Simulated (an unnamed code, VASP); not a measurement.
**Al38Si56O73 (amorphous Al2O3 against Si(100), 8.9 A): VASP beside the unnamed code**

Aim: how closely do two programs agree when they are given the same cell, functional and k mesh? Of the first pair: The structure shown is the start of the unnamed-code relaxation below; VASP solves that cell, so the two are compared at the walk's first step.

Program: the unnamed code. Level of theory: plane waves, with VASP 6.6.1 beside it; PBE. Results are calculated unless marked as measured.

### 1. The starting structure

The cell holds 167 atoms: 56 Si, 38 Al and 73 O. Cell: a = 10.900 Å, b = 10.900 Å, c = 19.798 Å, α = 90.0°, β = 90.0°, γ = 90.0°. It derives from Si (7 planes of diamond Si(100)). A slab of 7 planes of diamond Si(100) (starting lattice constant a = 5.45 A), 10.90 x 10.90 A in plane. 111 atoms (38 Al, 73 O) packed at random between the slab and its periodic image at 3.05 g/cm^3 (a layer of 10.1 A) and pushed apart as soft spheres. Langevin MD at fixed cell with the MACE-MP-0b2 small potential (Batatia et al., arXiv:2401.00096), steps of 1.5 fs: 0.63 ps at 3000 K with the crystal held, 3000 to 800 K in 1.8 ps with the crystal held, 800 to 300 K in 0.9 ps with its inner planes held; soft walls kept the melt out of the crystal while it was held. Then all atoms and the cell's height relaxed. The structure's axis is c.

### 2. The unnamed code: relaxation, PBE

The unnamed code runs on its default PAW (the set named soft_2) files.

The two programs are compared at the cell with which this relaxation starts, whose forces are those of its first step.

Input file input.yaml:

```yaml
crystal:
  lattice:
    - [10.9, 0.0, 0.0]
    - [0.0, 10.9, 0.0]
    - [0.0, 0.0, 19.79824]
  atoms:
    - { symbol: Si, position: [0.00833, 0.00689, 0.24611] }
    - { symbol: Si, position: [0.14047, 0.11618, 0.03214] }
    - { symbol: Si, position: [0.00038, 0.25815, 0.10933] }
    - { symbol: Si, position: [0.12572, 0.37268, 0.18256] }
    - { symbol: Si, position: [0.26028, 0.99723, 0.10734] }
    - { symbol: Si, position: [0.38132, 0.12465, 0.17926] }
    - { symbol: Si, position: [0.25345, 0.24811, 0.25007] }
    - { symbol: Si, position: [0.35349, 0.34803, 0.03607] }
    - { symbol: Si, position: [0.12932, 0.12587, 0.32038] }
    - { symbol: Si, position: [0.99512, 0.25082, 0.3909] }
    - { symbol: Si, position: [0.09233, 0.40008, 0.45824] }
    - { symbol: Si, position: [0.24787, 0.98748, 0.3882] }
    - { symbol: Si, position: [0.39515, 0.09194, 0.45282] }
    - { symbol: Si, position: [0.37165, 0.37519, 0.32122] }
    - { symbol: Si, position: [0.99612, 0.49737, 0.24758] }
    - { symbol: Si, position: [0.14576, 0.62668, 0.04478] }
    - { symbol: Si, position: [0.01233, 0.75363, 0.11389] }
    - { symbol: Si, position: [0.13768, 0.87826, 0.18207] }
    - { symbol: Si, position: [0.25315, 0.49288, 0.1129] }
    - { symbol: Si, position: [0.38136, 0.61983, 0.18144] }
    - { symbol: Si, position: [0.26027, 0.7483, 0.24912] }
    - { symbol: Si, position: [0.35999, 0.84192, 0.03798] }
    - { symbol: Si, position: [0.12905, 0.62079, 0.30997] }
    - { symbol: Si, position: [0.99668, 0.74696, 0.36704] }
    - { symbol: Si, position: [0.08852, 0.85346, 0.45291] }
    - { symbol: Si, position: [0.24032, 0.50556, 0.38914] }
    - { symbol: Si, position: [0.33831, 0.64853, 0.47327] }
    - { symbol: Si, position: [0.38373, 0.86894, 0.32146] }
    - { symbol: Si, position: [0.50173, 0.00228, 0.25216] }
    - { symbol: Si, position: [0.64162, 0.11459, 0.03248] }
[... 131 atom lines left out ...]
    - { symbol: O, position: [0.47819, 0.13129, 0.7457] }
    - { symbol: O, position: [0.42207, 0.85226, 0.96054] }
    - { symbol: O, position: [0.01993, 0.74425, 0.51063] }
    - { symbol: O, position: [0.65087, 0.30401, 0.74415] }
    - { symbol: O, position: [0.37136, 0.19376, 0.85802] }
    - { symbol: O, position: [0.51973, 0.83048, 0.71957] }
kpoints:
  mp_grid: { grid: [1, 1, 1] }
hamiltonian:
  xc: pbe
scf:
  occupations: { method: fermi_dirac, width: 0.025 }
output:
  forces: true
relax:
  f_tol: 0.08
  max_steps: 90
  cell: { fix: [a, b, alpha, beta, gamma] }
```

Started as:

```
> dft run input.yaml --threads 8 --pin off --max-ram 15872MiB --backend cpu --events-out ev --progress --plain --runs-dir out
```

Numbers of over 12 decimals in the logs are rounded to 6 here.

Output:

```text
Engine: dft, aarch64-unknown-linux-gnu
Pseudopotentials: kind: paw
Pseudopotential: Si, paw, valence charge 4, recommended cutoff 420 eV (normal), Si.paw
Pseudopotential: Al, paw, valence charge 3, recommended cutoff 420 eV (normal), Al.paw
Pseudopotential: O, paw, valence charge 6, recommended cutoff 420 eV (normal), O.paw
Functional definition: PBE
  parameter kappa = 0.804
  parameter beta = 0.066725
  exchange = pbe_x(kappa = kappa, mu = beta*pi^2/3)
  correlation = pbe_c(beta = beta)
Crystal: 167 atoms, lattice volume = 2352.229 Å³
Basis set: ecut = 420 eV, 45987 PW (Γ), exchange–correlation on 150×150×270 points (8 copies of the dense FFT grid, shifted against one another)
Bands: 555, of which v1, the nominal top of the filled ones, is band 388 counted from 1 (387 counted from 0)
Symmetry: 1 space group operations
Space group: P1 (ITA 1), of the structure as read, at distance tolerance 1.3e-4 Å
k-points: 1
Non-local potential: Si, projectors of the file, l = 0: 2, l = 1: 2, l = 2: 2
Non-local potential: Al, projectors of the file, l = 0: 2, l = 1: 2, l = 2: 1
Non-local potential: O, projectors of the file, l = 0: 2, l = 1: 2, l = 2: 1
PAW form: soft (Blöchl's): semilocal exchange-correlation on the pseudo side does not see the compensation charge
PAW one-centre angular grid: Si, 110 points (default); XC on 64 Gauss nodes
PAW one-centre angular grid: Al, 110 points (default); XC on 64 Gauss nodes
PAW one-centre angular grid: O, 110 points (default); XC on 64 Gauss nodes
Initial density: superposition of atomic densities (neutral atoms: chi_scale 0, normalization atom), corrected by the library's trained network
Initial wavefunctions: pseudopotential atomic-orbital guess
Functional: x = pbe(κ = 0.804, μ = 0.219515), c = pbe(β = 0.066725)
SCF iter   1: F=—  HF=-97580.568591 eV  |F-HF|=—  |Δ(HF+E_count)|=         —  Δρ=4.75e-3  dr2=2.11e0  ethr=1.77e-3  ⟨swp⟩=6.0  Hψ=2515  notcnv=0  defer=124
preconditioner: auto → LDOS  [insulator: Δε(μ)=0.176 eV  Ē_g=12.391 eV  σ=0.025 eV  W_gap=0.94  n_scr=442 (ndim 8)  ℏωp=21.2 eV  f_vac=0.013  D(μ)=4.51/eV (n_scr^D=6)  ε∞_Penn≈3.9  β→1.0]
SCF iter   2: F=—  HF=-97581.875909 eV  |F-HF|=—  |Δ(HF+E_count)|=    1.31e0  Δρ=9.80e-3  dr2=1.82e1  ethr=2.71e-4  ⟨swp⟩=3.0  Hψ=1226  notcnv=0  defer=155  recentre
SCF iter   3: F=—  HF=-97580.424111 eV  |F-HF|=—  |Δ(HF+E_count)|=    1.45e0  Δρ=2.68e-3  dr2=1.18e0  ethr=2.71e-4  ⟨swp⟩=3.0  Hψ=1363  notcnv=0  defer=157
SCF iter   4: F=—  HF=-97580.329674 eV  |F-HF|=—  |Δ(HF+E_count)|=   9.44e-2  Δρ=1.20e-3  dr2=1.85e-1  ethr=1.52e-4  ⟨swp⟩=2.0  Hψ=432  notcnv=0  defer=158
SCF iter   5: F=—  HF=-97580.342666 eV  |F-HF|=—  |Δ(HF+E_count)|=   1.30e-2  Δρ=2.07e-3  dr2=7.92e-1  ethr=2.38e-5  ⟨swp⟩=2.0  Hψ=446  notcnv=0  defer=158  recentre
SCF iter   6: F=—  HF=-97580.326083 eV  |F-HF|=—  |Δ(HF+E_count)|=   1.66e-2  Δρ=3.03e-4  dr2=6.62e-3  ethr=2.38e-5  ⟨swp⟩=2.0  Hψ=401  notcnv=0  defer=158
SCF iter   7: F=—  HF=-97580.326054 eV  |F-HF|=—  |Δ(HF+E_count)|=   2.89e-5  Δρ=1.76e-4  dr2=2.34e-3  ethr=8.53e-7  ⟨swp⟩=3.0  Hψ=756  notcnv=0  defer=158
SCF iter   8: F=—  HF=-97580.326144 eV  |F-HF|=—  |Δ(HF+E_count)|=   8.98e-5  Δρ=1.62e-4  dr2=2.98e-3  ethr=3.02e-7  ⟨swp⟩=3.0  Hψ=725  notcnv=0  defer=158
SCF iter   9: F=—  HF=-97580.326082 eV  |F-HF|=—  |Δ(HF+E_count)|=   6.16e-5  Δρ=9.39e-5  dr2=9.26e-4  ethr=3.02e-7  ⟨swp⟩=2.0  Hψ=398  notcnv=0  defer=158
SCF iter  10: F=—  HF=-97580.326028 eV  |F-HF|=—  |Δ(HF+E_count)|=   5.38e-5  Δρ=4.93e-5  dr2=1.50e-4  ethr=1.19e-7  ⟨swp⟩=2.0  Hψ=433  notcnv=0  defer=158
SCF iter  11: F=—  HF=-97580.326035 eV  |F-HF|=—  |Δ(HF+E_count)|=   7.16e-6  Δρ=3.24e-5  dr2=6.39e-5  ethr=1.94e-8  ⟨swp⟩=2.0  Hψ=719  notcnv=0  defer=158
SCF iter  12: F=—  HF=-97580.325013 eV  |F-HF|=—  |Δ(HF+E_count)|=   1.02e-3  Δρ=2.42e-5  dr2=2.04e-5  ethr=8.23e-9  ⟨swp⟩=2.0  Hψ=943  notcnv=0  defer=158
SCF iter  13: F=—  HF=-97580.325012 eV  |F-HF|=—  |Δ(HF+E_count)|=   1.02e-6  Δρ=1.29e-5  dr2=6.08e-6  ethr=2.63e-9  ⟨swp⟩=2.0  Hψ=721  notcnv=0  defer=158
SCF iter  14: F=—  HF=-97580.325012 eV  |F-HF|=—  |Δ(HF+E_count)|=   4.30e-7  Δρ=7.56e-6  dr2=1.90e-6  ethr=7.84e-10  ⟨swp⟩=2.0  Hψ=718  notcnv=0  defer=158
SCF iter  15: F=—  HF=-97580.325013 eV  |F-HF|=—  |Δ(HF+E_count)|=   1.03e-7  Δρ=4.47e-6  dr2=7.14e-7  ethr=2.44e-10  ⟨swp⟩=2.0  Hψ=718  notcnv=0  defer=158
SCF iter  16: F=—  HF=-97580.325013 eV  |F-HF|=—  |Δ(HF+E_count)|=   6.32e-8  Δρ=3.08e-6  dr2=3.61e-7  ethr=9.19e-11  ⟨swp⟩=2.0  Hψ=718  notcnv=0  defer=158
SCF iter  17: F=—  HF=-97580.325013 eV  |F-HF|=—  |Δ(HF+E_count)|=   5.01e-8  Δρ=2.02e-6  dr2=1.68e-7  ethr=4.65e-11  ⟨swp⟩=2.0  Hψ=719  notcnv=0  defer=158
SCF iter  18: F=-97580.325013 eV  HF=-97580.325013 eV  |F-HF|=3.57e-8  |Δ(HF+E_count)|=  5.68e-10  Δρ=1.20e-6  dr2=6.81e-8  ethr=1.29e-11  ⟨swp⟩=3.0  Hψ=1335  notcnv=0
[...]
- { symbol: Al, position: [0.786067, 0.909231, 0.560255] }
    - { symbol: Al, position: [0.506202, 0.256717, 0.807115] }
    - { symbol: Al, position: [0.134400, 0.025833, 0.653446] }
    - { symbol: Al, position: [0.584086, 0.878376, 0.939277] }
    - { symbol: Al, position: [0.426168, 0.101175, 0.581554] }
    - { symbol: Al, position: [0.044658, 0.447467, 0.919980] }
    - { symbol: Al, position: [0.602346, 0.555289, 0.589117] }
    - { symbol: Al, position: [0.373431, 0.807835, 0.872807] }
    - { symbol: Al, position: [0.786101, 0.247516, 0.808263] }
    - { symbol: Al, position: [0.720575, 0.174924, 0.570604] }
    - { symbol: Al, position: [0.626742, 0.769171, 0.778627] }
    - { symbol: Al, position: [0.449010, 0.535692, 0.932104] }
    - { symbol: Al, position: [0.094583, 0.228273, 0.805028] }
    - { symbol: Al, position: [0.067154, 0.919278, 0.925582] }
    - { symbol: Al, position: [0.953245, 0.656504, 0.799973] }
    - { symbol: Al, position: [0.207361, 0.241868, 0.586555] }
    - { symbol: Al, position: [0.204717, 0.682829, 0.715722] }
    - { symbol: Al, position: [0.814353, 0.991534, 0.833909] }
    - { symbol: Al, position: [0.315850, 0.091748, 0.791439] }
    - { symbol: Al, position: [0.879810, 0.168844, 0.960142] }
    - { symbol: Al, position: [0.403978, 0.416349, 0.570487] }
    - { symbol: Al, position: [0.089058, 0.935202, 0.784916] }
    - { symbol: Al, position: [0.026880, 0.761758, 0.593506] }
    - { symbol: Al, position: [0.866398, 0.542262, 0.646797] }
    - { symbol: Al, position: [0.808407, 0.776637, 0.927839] }
    - { symbol: Al, position: [0.943208, 0.257402, 0.671425] }
    - { symbol: Al, position: [0.638515, 0.152609, 0.702074] }
    - { symbol: Al, position: [0.569301, 0.857420, 0.623510] }
    - { symbol: Al, position: [0.302499, 0.386474, 0.727214] }
    - { symbol: Al, position: [0.192944, 0.672791, 0.855112] }
    - { symbol: Al, position: [0.297507, 0.838885, 0.588019] }
    - { symbol: Al, position: [0.589313, 0.456559, 0.714558] }
    - { symbol: Al, position: [0.841941, 0.922044, 0.695248] }
    - { symbol: Al, position: [0.680997, 0.352513, 0.921541] }
    - { symbol: O, position: [0.950976, 0.261948, 0.763650] }
    - { symbol: O, position: [0.059186, 0.571584, 0.857228] }
    - { symbol: O, position: [0.748716, 0.091226, 0.767056] }
    - { symbol: O, position: [0.865344, 0.143347, 0.873288] }
    - { symbol: O, position: [0.250116, 0.382480, 0.635711] }
    - { symbol: O, position: [0.735866, 0.915296, 0.902248] }
    - { symbol: O, position: [0.919863, 0.041740, 0.010845] }
    - { symbol: O, position: [0.708239, 0.266543, 0.499236] }
    - { symbol: O, position: [0.890917, 0.596066, 0.728914] }
    - { symbol: O, position: [0.447299, 0.398015, 0.766958] }
    - { symbol: O, position: [0.706916, 0.951416, 0.644005] }
    - { symbol: O, position: [0.741829, 0.429013, 0.992902] }
    - { symbol: O, position: [0.138871, 0.310757, 0.517231] }
    - { symbol: O, position: [0.370040, 0.393190, 0.958531] }
    - { symbol: O, position: [0.268272, 0.097482, 0.610630] }
    - { symbol: O, position: [0.713192, 0.492261, 0.644898] }
    - { symbol: O, position: [0.904801, 0.630867, 0.571889] }
    - { symbol: O, position: [0.977423, 0.414642, 0.645546] }
    - { symbol: O, position: [0.776776, 0.850054, 0.770221] }
    - { symbol: O, position: [0.108826, 0.645649, 0.640769] }
    - { symbol: O, position: [0.679453, 0.744829, 0.984729] }
    - { symbol: O, position: [0.332962, 0.629161, 0.899109] }
    - { symbol: O, position: [0.796163, 0.206642, 0.647489] }
    - { symbol: O, position: [0.789270, 0.559174, 0.462622] }
[...]
- { symbol: O, position: [0.202120, 0.517632, 0.733296] }
    - { symbol: O, position: [0.232994, 0.971601, 0.726598] }
    - { symbol: O, position: [0.480856, 0.137602, 0.745680] }
    - { symbol: O, position: [0.417697, 0.844523, 0.961831] }
    - { symbol: O, position: [0.046760, 0.755073, 0.503963] }
    - { symbol: O, position: [0.658393, 0.309418, 0.743359] }
    - { symbol: O, position: [0.372458, 0.201112, 0.859442] }
    - { symbol: O, position: [0.530357, 0.834187, 0.716461] }
```

Wall time 4.9 min (8 threads of Arm Neoverse V1, shared host); peak memory 3.5 GiB.

### 3. VASP: single point, PBE, start cell, pair 1

The same cell, functional, mesh and smearing now go to VASP, with its own data sets.

Lines of VASP's logs that name or quote its potential files are left out.

Input file INCAR:

```
SYSTEM = Al38Si56O73
PREC = Accurate
ENCUT = 520
EDIFF = 1E-06
NELM = 120
ISMEAR = -1
SIGMA = 0.025
LREAL = Auto
ALGO = Normal
GGA = PE
NBANDS = 504
LORBIT = 11
LWAVE = .FALSE.
LCHARG = .FALSE.
ISIF = 2
LASPH = .TRUE.
GGA_COMPAT = .FALSE.
EFERMI = MIDGAP
```

Input file POSCAR:

```
Al38Si56O73
1.0
   10.9000000000      0.0000000000      0.0000000000
    0.0000000000     10.9000000000      0.0000000000
    0.0000000000      0.0000000000     19.7982400000
Si Al O
56 38 73
Direct
    0.0083302752      0.0068899083      0.2461077348
    0.1404678899      0.1161834862      0.0321392205
    0.0003761468      0.2581467890      0.1093278999
    0.1257155963      0.3726788991      0.1825616823
    0.2602844037      0.9972293578      0.1073378240
    0.3813211009      0.1246513761      0.1792583583
    0.2534495413      0.2481100917      0.2500676828
    0.3534862385      0.3480275229      0.0360688627
    0.1293211009      0.1258715596      0.3203820138
    0.9951192661      0.2508165138      0.3908983829
    0.0923302752      0.4000825688      0.4582377019
    0.2478715596      0.9874770642      0.3882011734
    0.3951467890      0.0919357798      0.4528180283
    0.3716513761      0.3751926606      0.3212204721
    0.9961192661      0.4973669725      0.2475775624
    0.1457614679      0.6266788991      0.0447817584
    0.0123302752      0.7536330275      0.1138889113
    0.1376788991      0.8782568807      0.1820717397
    0.2531467890      0.4928807339      0.1128989243
    0.3813577982      0.6198256881      0.1814403705
    0.2602660550      0.7483027523      0.2491181034
    0.3599908257      0.8419174312      0.0379781233
    0.1290458716      0.6207889908      0.3099719975
    0.9966788991      0.7469633028      0.3670376761
    0.0885229358      0.8534587156      0.4529089454
    0.2403211009      0.5055596330      0.3891406509
    0.3383119266      0.6485321101      0.4732693411
    0.3837339450      0.8689357798      0.3214578670
    0.5017339450      0.0022844037      0.2521587777
    0.6416238532      0.1145871560      0.0324776344
[... 131 atom lines left out ...]
    0.4781926606      0.1312935780      0.7456975974
    0.4220733945      0.8522568807      0.9605399268
    0.0199266055      0.7442477064      0.5106312480
    0.6508715596      0.3040091743      0.7441520054
    0.3713577982      0.1937614679      0.8580207130
    0.5197339450      0.8304770642      0.7195690122
```

Input file KPOINTS:

```
Automatic mesh
0
Gamma
1 1 1
0 0 0
```

PAW data sets: Si, Al and O (PBE family, release 64).

Started as:

```
> export OMP_NUM_THREADS=3
> mpirun -np 1 vasp_gam
```

Output:

```text
[banner, memory and clock lines left out]
running    1 mpi-ranks, on    1 nodes
[...]
Offloading initialized ...    1 GPUs detected
[...]
LDA part: xc-table for (Slater+PW92), standard interpolation
 POSCAR, INCAR and KPOINTS ok, starting setup
[...]
entering main loop
       N       E                     dE             d eps       ncg     rms          rms(c)
DAV:   1     0.599613886782E+04    0.59961E+04   -0.41639E+05  1024   0.146E+03
DAV:   2    -0.584145673031E+03   -0.65803E+04   -0.62907E+04  1232   0.323E+02
DAV:   3    -0.123474676004E+04   -0.65060E+03   -0.64333E+03  1192   0.104E+02
DAV:   4    -0.124986723699E+04   -0.15120E+02   -0.15026E+02  1184   0.171E+01
[...]
DAV:  20    -0.111843768765E+04   -0.90326E-05   -0.10702E-04  1216   0.151E-02    0.166E-02
DAV:  21    -0.111843768600E+04    0.16447E-05   -0.27027E-05  1176   0.751E-03    0.969E-03
DAV:  22    -0.111843768651E+04   -0.50489E-06   -0.83772E-06  1136   0.402E-03
   1 F= -.11184377E+04 E0= -.11184044E+04  d E =-.666364E-01
```

Hardware: 1 × NVIDIA H100 80GB HBM3 (shared with other runs) with 1 MPI rank × 3 threads of AMD EPYC 7R13 (Zen 3), shared host.

From OUTCAR (step 3):

```text
  Total       -6.9826246    -23.9430731     10.8048520    -12.1326397     12.9021361     19.0447504
  in kB       -4.7560860    -16.3083827      7.3595257     -8.2639238      8.7880521     12.9719805
  external PRESSURE =      -4.5683143 kB  Pullay stress =       0.0000000 kB

  FREE ENERGIE OF THE ION-ELECTRON SYSTEM (eV)
  ---------------------------------------------------
  free  energy   TOTEN  =     -1118.4376865074 eV

  energy  without entropy=    -1118.3710500852  energy(sigma->0) =    -1118.40436830

[... 3 further parts left out ...]
[key lines of the parts left out:]
E-fermi :   6.0638
```

The run ends at a pressure of -0.46 GPa, with forces up to 1.6 eV/Å.

(Part 1 of 2 ends here.)

[Lines on the potential files, build, host, timing and source positions are cut from VASP's logs without a mark.]

[Logs are printed without paths, hosts, clocks, repeated set-up lines and the standing remarks that a program may print on its own settings, such as how far it seeks lower states.]

[Hosts, paths, dates, database ids (printed as entryN), source tags and the programs' standing remarks are cut or masked in the printed files.]

[VASP runs that did not converge can be left out without a line of their own.]
